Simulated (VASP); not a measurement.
# Gap, carriers and strain in BaS, part 8 of 9

Aim: the gap of BaS, the masses at its band edges and their response to strain. The start is a cell from a database of measured crystal structures.

VASP 6.6.1, plane waves and PAW; the level of theory is named at each step.

So far, least gap on mesh and path (eV): step 3 (bands on a dense mesh) 2.11; step 8 (k-mesh 8×8×8, points per path segment 16) 2.11; step 10 (k-mesh 8×8×8, points per path segment 16, strain hydrostatic …) 2.08; step 14 (k-mesh 8×8×8, points per path segment 16, strain along x -0.5 %) 2.08; step 16 (k-mesh 8×8×8, points per path segment 16, strain along x 0.5 %) 2.11.

**18. Orbitals for bands with HSE06, ENCUT 400**

This step: PBE; plane waves and PAW (Ba_sv, S) (VASP 6.6.1).

The hybrid starts from PBE orbitals, which saves many expensive cycles.

INCAR

```
SYSTEM = BaS
PREC = Accurate
ENCUT = 400
EDIFF = 1E-05
NELM = 100
ISMEAR = 0
SIGMA = 0.02
LREAL = .FALSE.
ALGO = Normal
GGA = PE
NBANDS = 14
LORBIT = 11
LWAVE = .TRUE.
LCHARG = .FALSE.
KPAR = 4
```

POSCAR

```
BaS
1.0
    0.0000000000      3.1937500000      3.1937500000
    3.1937500000      0.0000000000      3.1937500000
    3.1937500000      3.1937500000      0.0000000000
Ba S
1 1
Direct
    0.0000000000      0.0000000000      0.0000000000
    0.5000000000      0.5000000000      0.5000000000
```

KPOINTS

```
Automatic mesh
0
Gamma
4 4 4
0 0 0
```

Potentials, in the order of the species: Ba_sv and S (PBE family, release 64).

Command:

```sh
> mpirun -np 4 vasp_std
```

Log:

```text
[... set-up lines as in an earlier step ...]
 entering main loop
       N       E                     dE             d eps       ncg     rms          rms(c)
DAV:   1     0.715059420811E+02    0.71506E+02   -0.61135E+03   224   0.820E+02
DAV:   2    -0.683862354944E+01   -0.78345E+02   -0.71886E+02   296   0.162E+02
DAV:   3    -0.105806563614E+02   -0.37420E+01   -0.37143E+01   274   0.377E+01
DAV:   4    -0.106623496744E+02   -0.81693E-01   -0.81666E-01   282   0.593E+00
DAV:   5    -0.106636462937E+02   -0.12966E-02   -0.12965E-02   300   0.582E-01    0.481E+00
DAV:   6    -0.101609984056E+02    0.50265E+00   -0.83357E-01   260   0.523E+00    0.330E+00
DAV:   7    -0.101642629248E+02   -0.32645E-02   -0.23959E-01   288   0.258E+00    0.216E+00
DAV:   8    -0.101755890573E+02   -0.11326E-01   -0.23109E-02   248   0.996E-01    0.381E-01
DAV:   9    -0.101779499623E+02   -0.23609E-02   -0.46396E-03   278   0.519E-01    0.157E-01
DAV:  10    -0.101787208946E+02   -0.77093E-03   -0.69471E-04   248   0.168E-01    0.561E-02
DAV:  11    -0.101788884746E+02   -0.16758E-03   -0.22705E-04   266   0.922E-02    0.137E-02
DAV:  12    -0.101788918233E+02   -0.33487E-05   -0.80596E-06   208   0.194E-02
   1 F= -.10178892E+02 E0= -.10178892E+02  d E =-.185596E-17
 writing wavefunctions
```

Wall time 2 s (4 MPI ranks of Intel Xeon 6975P-C (Granite Rapids), shared host); peak memory 0.6 GiB.

Parts of OUTCAR (step 18):

```text
   k-points           NKPTS =      8   k-points in BZ     NKDIM =      8   number of bands    NBANDS=     14

   NELECT =      16.0000    total number of electrons

 E-fermi :   1.5766

 k-point     1 :       0.0000    0.0000    0.0000
  band No.  band energies     occupation
    ...
      4      -9.6773      2.00000
      5      -8.8986      2.00000
      6       1.4612      2.00000
      7       1.4612      2.00000
      8       1.4612      2.00000
      9       5.0542      0.00000
     10       5.3224      0.00000
     11       5.3224      0.00000
     12       5.3224      0.00000
     13       6.2492      0.00000
    ...

  Total        0.5931088      0.5931088      0.5931088      0.0000000      0.0000000      0.0000000
  in kB       14.5851940     14.5851940     14.5851940      0.0000000      0.0000000      0.0000000
  external PRESSURE =      14.5851940 kB  Pullay stress =       0.0000000 kB

  FREE ENERGIE OF THE ION-ELECTRON SYSTEM (eV)
  ---------------------------------------------------
  free  energy   TOTEN  =       -10.1788918233 eV

  energy  without entropy=      -10.1788918233  energy(sigma->0) =      -10.17889182

[... 7 parts as in an earlier step ...]

[... 10 further parts left out ...]
```

A gap read on the k-mesh alone can miss the band edges.

This step gave:

```
SCF cycles                     : 12
bands                          : 14
irreducible k-points           : 8
symmetry operations            : 48
free energy (TOTEN)            : -10.18 eV
Fermi energy                   : 1.577 eV
pressure                       : 1.459 GPa
gap on the k-mesh              : 2.100 eV
least direct gap on the k-mesh : 2.237 eV
```

At this level the gap is 2.10 eV on the k-mesh of the self-consistent run, which can miss the band edges.

**19. Bands with HSE06, ENCUT 400**

This step: HSE06; plane waves and PAW (Ba_sv, S) (VASP 6.6.1).

A quarter of screened exact exchange corrects much of the semilocal gap error; its cost forces a coarser mesh.

INCAR

```
SYSTEM = BaS
PREC = Accurate
ENCUT = 400
EDIFF = 1E-06
NELM = 100
ISMEAR = 0
SIGMA = 0.02
LREAL = .FALSE.
ALGO = Normal
LHFCALC = .TRUE.
AEXX = 0.25
GGA = PE
HFSCREEN = 0.2
LASPH = .TRUE.
NBANDS = 14
PRECFOCK = Fast
LORBIT = 11
LWAVE = .FALSE.
LCHARG = .FALSE.
KPAR = 4
ISIF = 2
```

POSCAR is that of step 18.

KPOINTS is that of step 18.

KPOINTS_OPT

```
Line mode
8
Line-mode
Reciprocal
  0.00000000   0.00000000   0.00000000 GAMMA
  0.50000000   0.00000000   0.50000000 X

  0.50000000   0.00000000   0.50000000 X
  0.50000000   0.25000000   0.75000000 W

  0.50000000   0.25000000   0.75000000 W
  0.37500000   0.37500000   0.75000000 K

  0.37500000   0.37500000   0.75000000 K
  0.00000000   0.00000000   0.00000000 GAMMA

  0.00000000   0.00000000   0.00000000 GAMMA
  0.50000000   0.50000000   0.50000000 L

  0.50000000   0.50000000   0.50000000 L
  0.62500000   0.25000000   0.62500000 U

  0.62500000   0.25000000   0.62500000 U
  0.50000000   0.25000000   0.75000000 W

  0.50000000   0.25000000   0.75000000 W
  0.50000000   0.50000000   0.50000000 L

  0.50000000   0.50000000   0.50000000 L
  0.37500000   0.37500000   0.75000000 K

  0.62500000   0.25000000   0.62500000 U
  0.50000000   0.00000000   0.50000000 X
```

The run starts from files that an earlier step left in the folder.

Command:

```sh
> mpirun -np 4 vasp_std
```

Log:

```text
[banner, memory and clock lines left out]
running    4 mpi-ranks, on    1 nodes
[...]
LDA part: xc-table for (Slater+PW92), standard interpolation
 found WAVECAR, reading the header
 POSCAR, INCAR and KPOINTS ok, starting setup
[...]
reading WAVECAR
 the WAVECAR file was read successfully
 initial charge from wavefunction
 entering main loop
       N       E                     dE             d eps       ncg     rms          rms(c)
DAV:   1    -0.115601528533E+02   -0.11560E+02   -0.14741E-01   236   0.341E+00    0.108E+00
DAV:   2    -0.115622941810E+02   -0.21413E-02   -0.16626E-02   286   0.791E-01    0.658E-01
DAV:   3    -0.115614768732E+02    0.81731E-03   -0.11656E-03   254   0.255E-01    0.414E-01
DAV:   4    -0.115613374816E+02    0.13939E-03   -0.34718E-04   248   0.128E-01    0.270E-01
DAV:   5    -0.115612879951E+02    0.49487E-04   -0.59428E-05   276   0.513E-02    0.160E-01
DAV:   6    -0.115612693269E+02    0.18668E-04   -0.14190E-05   254   0.263E-02    0.842E-02
DAV:   7    -0.115612640725E+02    0.52543E-05   -0.49031E-06   266   0.158E-02    0.403E-02
DAV:   8    -0.115612626318E+02    0.14408E-05   -0.13216E-06   190   0.923E-03    0.196E-02
DAV:   9    -0.115612622754E+02    0.35636E-06   -0.57282E-07   160   0.623E-03
   1 F= -.11561262E+02 E0= -.11561262E+02  d E =-.125156E-20
 Start KPOINTS_OPT (optional k-point list driver)
k-point batch [1-8\80]
       N       E                     dE             ncg
DAV:   1    -0.362653281590E+03   -0.21666E+04      224
DAV:   2    -0.104355046132E+04   -0.68090E+03      278
DAV:   3    -0.111443605754E+04   -0.70886E+02      322
DAV:   4    -0.111586893758E+04   -0.14329E+01      288
DAV:   5    -0.111588797781E+04   -0.19040E-01      322
DAV:   6    -0.111588828384E+04   -0.30603E-03      298
DAV:   7    -0.111588828996E+04   -0.61201E-05      248
DAV:   8    -0.111588829014E+04   -0.18641E-06      190
k-point batch [9-16\80]
|                     _     ____    _    _    _____     _                     |
|                    | |   |  _ \  | |  | |  / ____|   | |                    |
|                    | |   | |_) | | |  | | | |  __    | |                    |
|                    |_|   |  _ <  | |  | | | | |_ |   |_|                    |
|                     _    | |_) | | |__| | | |__| |    _                     |
|                    (_)   |____/   \____/   \_____|   (_)                    |
|                                                                             |
|                                                                             |
|     internal error in CHECK_GEN_LAYOUT: G-vectors changed at ik:14 old:     |
|     1182 new: 1181                                                          |
|                                                                             |
|     If you are not a developer, you should not encounter this problem.      |
|     Please submit a bug report.                                             |
|                                                                             |

|                     _     ____    _    _    _____     _                     |
|                    | |   |  _ \  | |  | |  / ____|   | |                    |
|                    | |   | |_) | | |  | | | |  __    | |                    |
|                    |_|   |  _ <  | |  | | | | |_ |   |_|                    |
|                     _    | |_) | | |__| | | |__| |    _                     |
|                    (_)   |____/   \____/   \_____|   (_)                    |
|                                                                             |
|                                                                             |
|     internal error in CHECK_GEN_LAYOUT: G-vectors changed at ik:14 old:     |
|     1182 new: 1181                                                          |
|                                                                             |
|     If you are not a developer, you should not encounter this problem.      |
|     Please submit a bug report.                                             |
|                                                                             |

|                     _     ____    _    _    _____     _                     |
|                    | |   |  _ \  | |  | |  / ____|   | |                    |
|                    | |   | |_) | | |  | | | |  __    | |                    |
|                    |_|   |  _ <  | |  | | | | |_ |   |_|                    |
|                     _    | |_) | | |__| | | |__| |    _                     |
|                    (_)   |____/   \____/   \_____|   (_)                    |
|                                                                             |
|                                                                             |
|     internal error in CHECK_GEN_LAYOUT: G-vectors changed at ik:14 old:     |
|     1182 new: 1181                                                          |
|                                                                             |
|     If you are not a developer, you should not encounter this problem.      |
|     Please submit a bug report.                                             |
|                                                                             |

|                     _     ____    _    _    _____     _                     |
|                    | |   |  _ \  | |  | |  / ____|   | |                    |
|                    | |   | |_) | | |  | | | |  __    | |                    |
|                    |_|   |  _ <  | |  | | | | |_ |   |_|                    |
|                     _    | |_) | | |__| | | |__| |    _                     |
|                    (_)   |____/   \____/   \_____|   (_)                    |
|                                                                             |
|                                                                             |
|     internal error in CHECK_GEN_LAYOUT: G-vectors changed at ik:14 old:     |
|     1182 new: 1181                                                          |
|                                                                             |
|     If you are not a developer, you should not encounter this problem.      |
|     Please submit a bug report.                                             |
|                                                                             |

1
1
1
1
```

Run time: 23 s. Hardware: 4 MPI ranks.

The run ended with an error.

VASP's message: “internal error in CHECK_GEN_LAYOUT: G-vectors changed at ik:14 old: 1182 new: 1181”. No number of this run is used.

**20. Orbitals for bands with HSE06, ENCUT 407**

Against the failed run before it, this one has the cutoff, the threshold and the exact exchange changed.

This step: PBE; plane waves and PAW (Ba_sv, S) (VASP 6.6.1).

INCAR

```
SYSTEM = BaS
PREC = Accurate
ENCUT = 407
EDIFF = 1E-05
NELM = 100
ISMEAR = 0
SIGMA = 0.02
LREAL = .FALSE.
ALGO = Normal
GGA = PE
NBANDS = 14
LORBIT = 11
LWAVE = .TRUE.
LCHARG = .FALSE.
KPAR = 4
```

POSCAR is that of step 19.

KPOINTS is that of step 19.

Command:

```sh
> mpirun -np 4 vasp_std
```

Log:

```text
[... set-up lines as in an earlier step ...]
 entering main loop
       N       E                     dE             d eps       ncg     rms          rms(c)
DAV:   1     0.667165505276E+02    0.66717E+02   -0.59239E+03   224   0.816E+02
DAV:   2    -0.686413804114E+01   -0.73581E+02   -0.66388E+02   298   0.157E+02
DAV:   3    -0.105882895846E+02   -0.37242E+01   -0.36988E+01   298   0.369E+01
DAV:   4    -0.106611981305E+02   -0.72909E-01   -0.72899E-01   262   0.535E+00
[...]
DAV:  10    -0.101787681558E+02   -0.79236E-03   -0.71691E-04   248   0.171E-01    0.524E-02
DAV:  11    -0.101789129671E+02   -0.14481E-03   -0.18927E-04   254   0.837E-02    0.136E-02
DAV:  12    -0.101789161674E+02   -0.32003E-05   -0.66902E-06   208   0.183E-02
   1 F= -.10178916E+02 E0= -.10178916E+02  d E =-.171985E-17
 writing wavefunctions
```

Wall time 2 s (4 MPI ranks); peak memory 0.61 GiB.

Parts of OUTCAR (step 20):

```text
  Total        0.5926261      0.5926261      0.5926261     -0.0000000     -0.0000000      0.0000000
  in kB       14.5733238     14.5733238     14.5733238     -0.0000000     -0.0000000      0.0000000
  external PRESSURE =      14.5733238 kB  Pullay stress =       0.0000000 kB

  FREE ENERGIE OF THE ION-ELECTRON SYSTEM (eV)
  ---------------------------------------------------
  free  energy   TOTEN  =       -10.1789161674 eV

  energy  without entropy=      -10.1789161674  energy(sigma->0) =      -10.17891617

[... 2 parts as in an earlier step ...]

[... 2 further parts left out ...]
[key lines of the parts left out:]
E-fermi :   1.5767
```

Numbers from this step:

```
pressure : 1.457 GPa
```

The run ends at a pressure of 1.46 GPa.

(Continued in part 9 of 9.)

[Lines on the potential files, build, host, timing and source positions are cut from VASP's logs without a mark.]

[Logs are printed without paths, hosts, clocks, repeated set-up lines and the standing remarks that a program may print on its own settings, such as how far it seeks lower states.]

[Hosts, paths, dates, database ids (printed as entryN), source tags and the programs' standing remarks are cut or masked in the printed files.]

[In band tables of VASP the shares of atoms and orbitals are scaled to a sum of 1 inside the atoms' spheres.]
